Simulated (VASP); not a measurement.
# Bi2Te3 (Tellurobismuthite) with PBE: from relaxation to properties, part 5 of 5

What structure and properties does PBE give Bi2Te3 (Tellurobismuthite), and how near are they to the measured ones? The start is a cell from a database of measured crystal structures.

VASP 6.6.1, plane waves and PAW; the level of theory is named at each step.

So far, gap on the k-mesh (eV): step 2 (full relaxation (PBE)) 0.471; step 3 (second relaxation) 0.479; step 4 (density, ELF and potential (PBE)) 0.479; step 6 (density of states (PBE)) 0.474. The relaxed cell has a = 4.443, c = 31.836 Å (conventional setting).

## 9. Independent-particle dielectric function (PBE) (continued)

Level of this step: PBE; plane waves and PAW (Bi_d, Te) (VASP).

The real dielectric function by photon energy:

```csv
photon energy (eV),xx,zz
0,32.5,29.3
1,49.3,34.7
2,-5.02,27.1
3,-13.5,-16.8
4,-5.85,-8.29
5,-1.59,-2.66
6,0.928,1.16
7,-1.94,-0.160
8,-2.65,-2.64
9,-1.66,-1.86
10,-1.22,-1.35
11,-0.855,-0.876
12,-0.575,-0.623
13,-0.327,-0.317
14,-0.269,-0.280
15,-0.369,-0.323
16,-0.107,-0.106
17,0.0370,0.0296
18,0.146,0.151
19,0.256,0.260
20,0.361,0.363
21,0.455,0.461
22,0.550,0.553
23,0.647,0.651
24,0.804,0.794
```

The mean of ε2 over directions passes 5 % of its top at 0.68 eV, against a least direct gap of 0.47 eV on this mesh, so absorption sets in close to the direct gap.

## 10. Bands along the symmetry lines (PBE + SOC)

This step: PBE, spin-orbit coupling; plane waves and PAW (Bi_d, Te) (VASP 6.6.1).

Levels along the symmetry lines show where the bands peak and cross; KPOINTS_OPT computes them in the converged potential. Spin-orbit coupling needs spinors and the noncollinear program, where each band holds one electron.

INCAR

```
SYSTEM = Bi2Te3
PREC = Accurate
ENCUT = 400
EDIFF = 1E-06
NELM = 100
ISMEAR = 0
SIGMA = 0.05
LREAL = .FALSE.
ALGO = Normal
GGA = PE
LNONCOLLINEAR = .TRUE.
MAGMOM = 0 0 0 0 0 0 0 0 0 0 0 0 0 0 0
NBANDS = 60
GGA_COMPAT = .FALSE.
LASPH = .TRUE.
LSORBIT = .TRUE.
LORBIT = 11
LWAVE = .FALSE.
LCHARG = .FALSE.
KPAR = 4
```

POSCAR

```
Bi2Te3
1.0
    2.2215988708      1.2826407060     10.6119677477
   -2.2215988708      1.2826407060     10.6119677477
    0.0000000000     -2.5652814122     10.6119677477
Bi Te
2 3
Direct
    0.3977415864      0.3977415864      0.3977415864
    0.6022584136      0.6022584136      0.6022584136
    0.0000000000      0.0000000000      0.0000000000
    0.2146622156      0.2146622156      0.2146622156
    0.7853377844      0.7853377844      0.7853377844
```

KPOINTS

```
Automatic mesh
0
Gamma
4 4 4
0 0 0
```

KPOINTS_OPT

```
Line mode
16
Line-mode
Reciprocal
  0.00000000   0.00000000   0.00000000 GAMMA
  0.50000000   0.00000000   0.00000000 L

  0.50000000   0.00000000   0.00000000 L
  0.50000000   0.17640595  -0.17640595 B1

  0.82359405   0.50000000   0.17640595 B
  0.50000000   0.50000000   0.50000000 Z

  0.50000000   0.50000000   0.50000000 Z
  0.00000000   0.00000000   0.00000000 GAMMA

  0.00000000   0.00000000   0.00000000 GAMMA
  0.33820297   0.00000000  -0.33820297 X

  0.66179703   0.33820297   0.00000000 Q
  0.50000000   0.50000000   0.00000000 F

  0.50000000   0.50000000   0.00000000 F
  0.66179703   0.66179703   0.17640595 P1

  0.66179703   0.66179703   0.17640595 P1
  0.50000000   0.50000000   0.50000000 Z

  0.50000000   0.00000000   0.00000000 L
  0.82359405   0.33820297   0.33820297 P
```

PAW data sets: Bi_d and Te (PBE family, release 64).

Started as:

```
$ mpirun -np 4 vasp_ncl
```

Log:

```text
[... set-up lines as in an earlier step ...]
 entering main loop
       N       E                     dE             d eps       ncg     rms          rms(c)
DAV:   1     0.422213461450E+03    0.42221E+03   -0.18702E+04  1600   0.126E+03
DAV:   2     0.287679691686E+02   -0.39345E+03   -0.37947E+03  1720   0.354E+02
DAV:   3    -0.179738187675E+02   -0.46742E+02   -0.45391E+02  1948   0.148E+02
DAV:   4    -0.201617580006E+02   -0.21879E+01   -0.21591E+01  1856   0.347E+01
[...]
DAV:  13    -0.200774777523E+02   -0.13123E-04   -0.11102E-05  1520   0.185E-02    0.106E-02
DAV:  14    -0.200774811820E+02   -0.34297E-05   -0.55203E-06  1452   0.140E-02    0.582E-03
DAV:  15    -0.200774812359E+02   -0.53912E-07   -0.30120E-07   912   0.469E-03
   1 F= -.20077481E+02 E0= -.20077405E+02  d E =-.153052E-03  mag=     0.0000     0.0000     0.0000
 Start KPOINTS_OPT (optional k-point list driver)
k-point batch [1-13\144]
       N       E                     dE             ncg
DAV:   1     0.135354742212E+04   -0.34177E+04     1584
DAV:   2    -0.377695267317E+04   -0.51305E+04     1728
DAV:   3    -0.442128732511E+04   -0.64433E+03     1936
DAV:   4    -0.445468069740E+04   -0.33393E+02     1812
[...]
DAV:   8    -0.445647743785E+04   -0.25868E-04     2072
DAV:   9    -0.445647743910E+04   -0.12497E-05     1372
DAV:  10    -0.445647743923E+04   -0.12812E-06     1020
[...]
k-point batch [92-104\144]
       N       E                     dE             ncg
DAV:   1     0.109091624804E+04   -0.13758E+05     1592
DAV:   2    -0.397688343536E+04   -0.50678E+04     1708
DAV:   3    -0.457992515159E+04   -0.60304E+03     1860
DAV:   4    -0.460878339969E+04   -0.28858E+02     1848
DAV:   5    -0.461034928532E+04   -0.15659E+01     2176
DAV:   6    -0.461038256326E+04   -0.33278E-01     2172
DAV:   7    -0.461038373129E+04   -0.11680E-02     2308
```

Elapsed: 45 min, on 4 MPI ranks of Intel Xeon Platinum 8488C (Sapphire Rapids), shared host.

The run was cut off at its time limit.

The self-consistent loop had finished, and the limit fell in the path of KPOINTS_OPT; fewer path points or more time would be the way on.

## 11. Outcome

| Property | Result |
| --- | --- |
| relaxed volume | 36.29 Å³/atom |
| relaxed conventional cell a, b, c | 4.443, 4.443, 31.836 Å; angles 90.0, 90.0, 120.0° |
| space group after relaxing, within 0.02 Å | R-3m (No. 166) |
| band gap | 0.479 eV, direct |
| gap among the points of the DOS mesh alone, an upper bound | 0.474 eV |
| strongest peak of ε2, mean over directions | 1.97 eV |

In words: With PBE, Bi2Te3 (Tellurobismuthite) relaxes to 36.29 Å³/atom in space group R-3m (held by the symmetry of the run) and has a direct gap of 0.479 eV. Against the listed cell the volume lies +7.1 % (a +1.3 %, c +4.4 %). Not obtained: zone-centre phonons (PBE), because the run hit its time limit. Not obtained: dielectric tensor and Born charges (PBE), because the run hit its time limit. Not obtained: bands along the symmetry lines (PBE + SOC), because the run hit its time limit. Bands along the symmetry lines (PBE): On this path the gap is direct, 0.48 eV, with the valence top at Γ and the conduction bottom at Γ. Experiment finds a gap of 0.15 eV (arxiv:2201.00845); the computed 0.48 eV is not graded against it, since it lacks spin-orbit coupling or the sample's magnetic order. LASPH was switched on together with spin-orbit coupling, so shifts put down to the coupling hold both changes. Spin-orbit coupling is left out, and with elements this heavy it would split and shift bands near the edges, and it can change the kind of a small gap. The bonds form layers, and without a dispersion term the spacing between them, and what depends on it, is unreliable. No search among competing phases was made, and a listed structure need not be the one stable at ambient conditions. All values are for a static lattice at zero temperature.

Computed beside measured:

| quantity | measured | PBE |
| --- | --- | --- |
| lattice constant a (Å) | 4.3866 | 4.443 (+1.3 %) |
| lattice constant c (Å) | 30.4978 | 31.836 (+4.4 %) |

Measured values from pmc:6004008 (2018).

Verdict: The lattice constant a is off by +1.3 %: fair agreement. The lattice constant c is off by +4.4 %: a clear miss. The grades are ours: good and fair within 0.7 and 1.5 % for the lattice constant a and 0.8 and 2 % for the lattice constant c. Zero-point motion and thermal expansion (measured at up to 300 K) are not in the computed lattice constants. As a rule both would widen the computed cell, so the excess over experiment is if anything larger than shown.

[Lines on the potential files, build, host, timing and source positions are cut from VASP's logs without a mark.]

[Logs are printed without paths, hosts, clocks, repeated set-up lines and the standing remarks that a program may print on its own settings, such as how far it seeks lower states.]

[Hosts, paths, dates, database ids (printed as entryN), source tags and the programs' standing remarks are cut or masked in the printed files.]

[A measured line is paired with the nearest computed mode of its activity, which favours agreement.]

[In band tables of VASP the shares of atoms and orbitals are scaled to a sum of 1 inside the atoms' spheres.]
